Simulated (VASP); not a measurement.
# CrIr3 (Pm-3m) in VASP: single point with r2SCAN

Aim: the single point of CrIr3 with r2SCAN.

All numbers are computed with VASP 6.6.1; they aren't measurements. Logs are shortened: lines on timing, memory, paths and dates and some standing lists are left out, and cuts for length are marked.

**1. The cell of the first run**

Symmetry: Pm-3m, No. 221, cubic system. The conventional cell has a = 3.805 Å, b = 3.805 Å, c = 3.805 Å, α = 90.00°, β = 90.00°, γ = 90.00°. Cr (site symmetry m-3m) has 12 Ir at 2.69 Å within 3.5 Å. Ir (site symmetry 4/mmm) has 4 Cr at 2.69 Å and 8 Ir at 2.69 Å within 3.5 Å.

**2. Single point, r2SCAN, collinear spin, ferromagnetic start**

The input, POSCAR:

```
CrIr3
1.0
    3.8053480177      0.0000000000      0.0000000000
    0.0000000000      3.8053480177      0.0000000000
    0.0000000000      0.0000000000      3.8053480177
Cr Ir
1 3
Direct
    0.0000000000      0.0000000000      0.0000000000
    0.0000000000      0.5000000000      0.5000000000
    0.5000000000      0.5000000000      0.0000000000
    0.5000000000      0.0000000000      0.5000000000
```

The input, INCAR.step1:

```
SYSTEM = CrIr3
PREC = Accurate
ENCUT = 660
ISMEAR = -1
SIGMA = 0.1
LREAL = .False.
LASPH = .True.
NELM = 200
ISPIN = 2
MAGMOM = 3 0 0 0
LMAXMIX = 4
NBANDS = 44
GGA = PE
ALGO = Normal
EDIFF = 1E-5
LWAVE = .True.
LCHARG = .False.
GGA_COMPAT = .False.
```

The input, INCAR.step2:

```
SYSTEM = CrIr3
PREC = Accurate
ENCUT = 660
EDIFF = 1E-6
ISMEAR = -1
SIGMA = 0.1
LREAL = .False.
LASPH = .True.
NELM = 200
ALGO = Normal
ISIF = 2
LWAVE = .False.
LCHARG = .True.
ISPIN = 2
MAGMOM = 3 0 0 0
LORBIT = 11
LMAXMIX = 4
METAGGA = R2SCAN
LMIXTAU = .True.
LELF = .True.
LVHAR = .True.
NBANDS = 44
ISTART = 1
GGA_COMPAT = .False.
```

The input, KPOINTS:

```
Automatic mesh
0
Gamma
  5 5 5
  0 0 0
```

Potentials or basis: VASP PAW PBE potentials, release 64 (Cr_sv, Ir_sv_GW).

Launch:

```sh
$ cat potpaw_PBE.64/Cr_sv/POTCAR potpaw_PBE.64/Ir_sv_GW/POTCAR > POTCAR
$ cp INCAR.step1 INCAR
$ mpirun -np 1 vasp_std > vasp.out
$ cp INCAR.step2 INCAR
$ mpirun -np 1 vasp_std > vasp.out
```

OUTCAR:

```text
SYSTEM = CrIr3
   PREC = Accurate
   ENCUT = 660
   EDIFF = 1E-6
   ISMEAR = -1
   LREAL = .False.
   LASPH = .True.
   NELM = 200
   ISIF = 2
   ISPIN = 2
   LORBIT = 11
   METAGGA = R2SCAN
   ISTART = 1

 ion  position               nearest neighbor table
   1  0.000  0.000  0.000-   2 2.69   3 2.69   4 2.69   2 2.69   4 2.69   2 2.69   3 2.69   2 2.69
                             3 2.69   4 2.69   4 2.69   3 2.69
   2  0.000  0.500  0.500-   1 2.69   3 2.69   4 2.69   1 2.69   3 2.69   1 2.69   4 2.69   1 2.69
                             3 2.69   4 2.69   3 2.69   4 2.69
   3  0.500  0.500  0.000-   1 2.69   2 2.69   4 2.69   2 2.69   4 2.69   1 2.69   4 2.69   4 2.69
                             1 2.69   2 2.69   2 2.69   1 2.69
   4  0.500  0.000  0.500-   1 2.69   2 2.69   3 2.69   1 2.69   3 2.69   2 2.69   3 2.69   3 2.69
                             1 2.69   2 2.69   1 2.69   2 2.69

  LATTYP: Found a simple cubic cell.
 ALAT       =     3.8053480177

  Lattice vectors:

 A1 = (   3.8053480177,   0.0000000000,   0.0000000000)
 A2 = (   0.0000000000,   3.8053480177,   0.0000000000)
 A3 = (   0.0000000000,   0.0000000000,   3.8053480177)

Analysis of symmetry for initial positions (statically):
=====================================================================
 Subroutine PRICEL returns:
 Original cell was already a primitive cell.

 Routine SETGRP: Setting up the symmetry group for a
 simple cubic supercell.

 Subroutine GETGRP returns: Found 48 space group operations
 (whereof 48 operations were pure point group operations)
 out of a pool of 48 trial point group operations.

The static configuration has the point symmetry O_h .

Analysis of symmetry for dynamics (positions and initial velocities):
=====================================================================
 Subroutine PRICEL returns:
 Original cell was already a primitive cell.

 Routine SETGRP: Setting up the symmetry group for a
 simple cubic supercell.

 Subroutine GETGRP returns: Found 48 space group operations
 (whereof 48 operations were pure point group operations)
 out of a pool of 48 trial point group operations.

The dynamic configuration has the point symmetry O_h .

Analysis of structural, dynamic, and magnetic symmetry:
=====================================================================
 Subroutine PRICEL returns:
 Original cell was already a primitive cell.

 Routine SETGRP: Setting up the symmetry group for a
 simple cubic supercell.

 Subroutine GETGRP returns: Found 48 space group operations
 (whereof 48 operations were pure point group operations)
 out of a pool of 48 trial point group operations.

The overall configuration has the point symmetry O_h .

 Subroutine INISYM returns: Found 48 space group operations
 (whereof 48 operations are pure point group operations),
 and found     1 'primitive' translations

----------------------------------------------------------------------------------------

                                     Primitive cell

  volume of cell :      55.1040

  direct lattice vectors                    reciprocal lattice vectors
     3.805348018  0.000000000  0.000000000     0.262788054  0.000000000  0.000000000
     0.000000000  3.805348018  0.000000000     0.000000000  0.262788054  0.000000000
     0.000000000  0.000000000  3.805348018     0.000000000  0.000000000  0.262788054

  length of vectors
     3.805348018  3.805348018  3.805348018     0.262788054  0.262788054  0.262788054

  position of ions in fractional coordinates (direct lattice)
     0.000000000  0.000000000  0.000000000
     0.000000000  0.500000000  0.500000000
     0.500000000  0.500000000  0.000000000
     0.500000000  0.000000000  0.500000000

  ion indices of the primitive-cell ions
   primitive index   ion index
                 1           1
                 2           2
                 3           3
                 4           4

----------------------------------------------------------------------------------------

 KPOINTS: Automatic mesh

[... 24 lines left out ...]
  0.000000  0.000000  0.000000      1.000000
  0.200000  0.000000  0.000000      6.000000
  0.400000  0.000000  0.000000      6.000000
  0.200000  0.200000  0.000000     12.000000
  0.400000  0.200000  0.000000     24.000000
  0.400000  0.400000  0.000000     12.000000
  0.200000  0.200000  0.200000      8.000000
  0.400000  0.200000  0.200000     24.000000
  0.400000  0.400000  0.200000     24.000000
  0.400000  0.400000  0.400000      8.000000
   k-points           NKPTS =     10   k-points in BZ     NKDIM =     10   number of bands    NBANDS=     44
   number of dos      NEDOS =    301   number of ions     NIONS =      4
   total plane-waves  NPLWV =  32768
   dimension x,y,z NGX =    32 NGY =   32 NGZ =   32
   dimension x,y,z NGXF=    64 NGYF=   64 NGZF=   64
   ions per type =               1   3
   NGX,Y,Z   is equivalent  to a cutoff of  13.98, 13.98, 13.98 a.u.
   NGXF,Y,Z  is equivalent  to a cutoff of  27.96, 27.96, 27.96 a.u.
 SYSTEM =  CrIr3
   PREC   = accura    normal or accurate (medium, high low for compatibility)
   ISTART =      1    job   : 0-new  1-cont  2-samecut
   ICHARG =      0    charge: 1-file 2-atom 10-const
   ISPIN  =      2    spin polarized calculation?
   LNONCOLLINEAR =      F non collinear calculations
   LSORBIT =      F    spin-orbit coupling
   LASPH  =      T    aspherical Exc in radial PAW
   ENCUT  =  660.0 eV  48.51 Ry    6.96 a.u.   7.97  7.97  7.97*2*pi/ulx,y,z
   NELM   =    200;   NELMIN=  2; NELMDL=  0     # of ELM steps
   EDIFF  = 0.1E-05   stopping-criterion for ELM
   LREAL  =      F    real-space projection
   EDIFFG = 0.1E-04   stopping-criterion for IOM
   NSW    =      0    number of steps for IOM
   IBRION =     -1    ionic relax: 0-MD 1-quasi-New 2-CG
   NFREE  =      0    steps in history (QN), initial steepest desc. (CG)
   ISIF   =      2    stress and relaxation
   ISYM   =      2    0-nonsym 1-usesym 2-fastsym
   POTIM  = 0.5000    time-step for ionic-motion
   TEBEG  =    0.0;   TEEND  =   0.0 temperature during run
   PSTRESS=    0.0 pullay stress
   NELECT =      65.0000    total number of electrons
   NUPDOWN=      -1.0000    fix difference up-down
   EMIN   =  10.00;   EMAX   =-10.00  energy-range for DOS
   EFERMI =   0.00;   METHOD = LEGACY
   ISMEAR =    -1;   SIGMA  =   0.10  broadening in eV -4-tet -1-fermi 0-gaus
   EFERMI_NEDOS =   21; number of points for ismear=-14 and -15
   IALGO  =     38    algorithm
   IMIX   =      4    mixing-type and parameters
     AMIX     =   0.40;   BMIX     =  1.00
     AMIX_MAG =   1.60;   BMIX_MAG =  1.00
  volume/ion in A,a.u.               =      13.78        92.97
  Fermi-wavevector in a.u.,A,eV,Ry     =   1.729756  3.268765 40.709401  2.992057
  Thomas-Fermi vector in A             =   2.804441
   LORBIT       =     11    0 simple, 1 ext, 2 COOP (PROOUT), +10 PAW based schemes
   METAGGA = R2SCAN    functional components
   LHFCALC =     F    Hartree Fock is set to
   AEXX    =    0.0000 exact exchange contribution
   IVDW    =     0    specifies the selected vdW correction
   LEPSILON=     F    determine dielectric tensor
   LRPA    =     F    only Hartree local field effects (RPA)
 spin polarized calculation
  energy-cutoff  :      660.00
  volume of cell :       55.10
 maximum number of plane-waves:      2146
 NGX is ok and might be reduce to    32
   NGX = 15   NGY = 15   NGZ = 15

 number of electron      64.9999984 magnetization      -1.4995246

 Free energy of the ion-electron system (eV)
  ---------------------------------------------------
  ext. energy  EPLUGINS =         0.00000000
  ---------------------------------------------------
  free energy    TOTEN  =      -174.94816537 eV

  energy without entropy =     -174.88773515  energy(sigma->0) =     -174.91795026

 E-fermi :  12.4074     XC(G=0): -15.5052

 val. band max:       12.4043863014   @ k =   0.4000   0.0000   0.0000
 cond. band min:      12.4882188851   @ k =   0.4000   0.4000   0.0000
 fundamental gap:      0.0838325837
 Fermi energy:        12.4073847295

 spin component 1

 k-point     1 :       0.0000    0.0000    0.0000
  band No.  band energies     occupation
      1     -82.3678      1.00000
      2     -82.2836      1.00000
      3     -82.2836      1.00000
      4     -60.3720      1.00000
      5     -38.9008      1.00000
      6     -38.9008      1.00000
[... 459 lines left out ...]
     43      21.5173      0.00000
     44      23.9925      0.00000
 Fermi energy:        12.4073847295

 spin component 2

 k-point     1 :       0.0000    0.0000    0.0000
  band No.  band energies     occupation
      1     -82.1820      1.00000
      2     -82.0980      1.00000
      3     -82.0980      1.00000
      4     -63.5828      1.00000
      5     -38.6644      1.00000
      6     -38.6644      1.00000
[... 459 lines left out ...]
     43      21.2533      0.00000
     44      23.1602      0.00000

------------------------ aborting loop because EDIFF is reached ----------------------------------------

  FORCE on cell =-STRESS in cart. coord.  units (eV):
  Direction    XX          YY          ZZ          XY          YZ          ZX
  --------------------------------------------------------------------------------------
  -------------------------------------------------------------------------------------
  Total       -0.3139455     -0.3139455     -0.3139455      0.0000000     -0.0000000      0.0000000
  in kB       -9.1281273     -9.1281273     -9.1281273      0.0000000     -0.0000000      0.0000000
  external PRESSURE =      -9.1281273 kB  Pullay stress =       0.0000000 kB

 VOLUME and BASIS-vectors are now :
 -----------------------------------------------------------------------------
  energy-cutoff  :      660.00
  volume of cell :       55.10
      direct lattice vectors                 reciprocal lattice vectors
     3.805348018  0.000000000  0.000000000     0.262788054  0.000000000  0.000000000
     0.000000000  3.805348018  0.000000000     0.000000000  0.262788054  0.000000000
     0.000000000  0.000000000  3.805348018     0.000000000  0.000000000  0.262788054

 POSITION                                       TOTAL-FORCE (eV/Angst)
 -----------------------------------------------------------------------------------
      0.00000      0.00000      0.00000         0.000000      0.000000      0.000000
      0.00000      1.90267      1.90267         0.000000      0.000000      0.000000
      1.90267      1.90267      0.00000         0.000000      0.000000      0.000000
      1.90267      0.00000      1.90267         0.000000      0.000000      0.000000
 -----------------------------------------------------------------------------------
    total drift:                                0.000000     -0.000000     -0.000000

  FREE ENERGIE OF THE ION-ELECTRON SYSTEM (eV)
  ---------------------------------------------------
  free  energy   TOTEN  =      -174.9481653747 eV

  energy  without entropy=     -174.8877351496  energy(sigma->0) =     -174.91795026

 total charge

# of ion       s       p       d       f       tot
--------------------------------------------------
    1        2.144   6.017   3.546   0.000  11.708
    2        3.837   6.111   6.339   0.022  16.308
    3        3.837   6.111   6.339   0.022  16.308
    4        3.837   6.111   6.339   0.022  16.308
--------------------------------------------------
tot         13.655  24.350  22.563   0.065  60.633

 magnetization (x)

# of ion       s       p       d       f       tot
--------------------------------------------------
    1       -0.016  -0.015  -2.194   0.000  -2.226
    2        0.113   0.007   0.283  -0.001   0.402
    3        0.113   0.007   0.283  -0.001   0.402
    4        0.113   0.007   0.283  -0.001   0.402
--------------------------------------------------
tot          0.322   0.005  -1.344  -0.004  -1.021
```

Wall time 4.3 min (1 thread of Intel Xeon Platinum 8259CL at 2.50GHz (Skylake/Cascade Lake), shared host); peak memory 0.25 GiB.

Results:

- Free energy: -174.9482 eV
- Pressure: -0.9 GPa
- Net moment: -1.50 μB per cell
- Site moments: Cr -2.23; Ir +0.40 μB
- Valence electrons inside the program's atomic spheres: Cr 11.71; Ir 16.31

Levels at points of the mesh, in eV from the Fermi level:
Spin up:
```
           k point  band 30  band 31  band 32  band 33  band 34  band 35
(0.00, 0.00, 0.00)     2.07     2.07     2.07     2.37     2.37     2.37
```
Spin down:
```csv
k point,band 30,band 31,band 32,band 33,band 34,band 35,band 36,band 37
"(0.00, 0.00, 0.00)",0.93,1.41,1.41,1.41,1.47,2.19,2.19,2.19
```

Caveat: the PAW data sets were made with another functional, which shifts forces and pressure a little; spin-orbit coupling is left out, which moves the levels of the heavy elements.
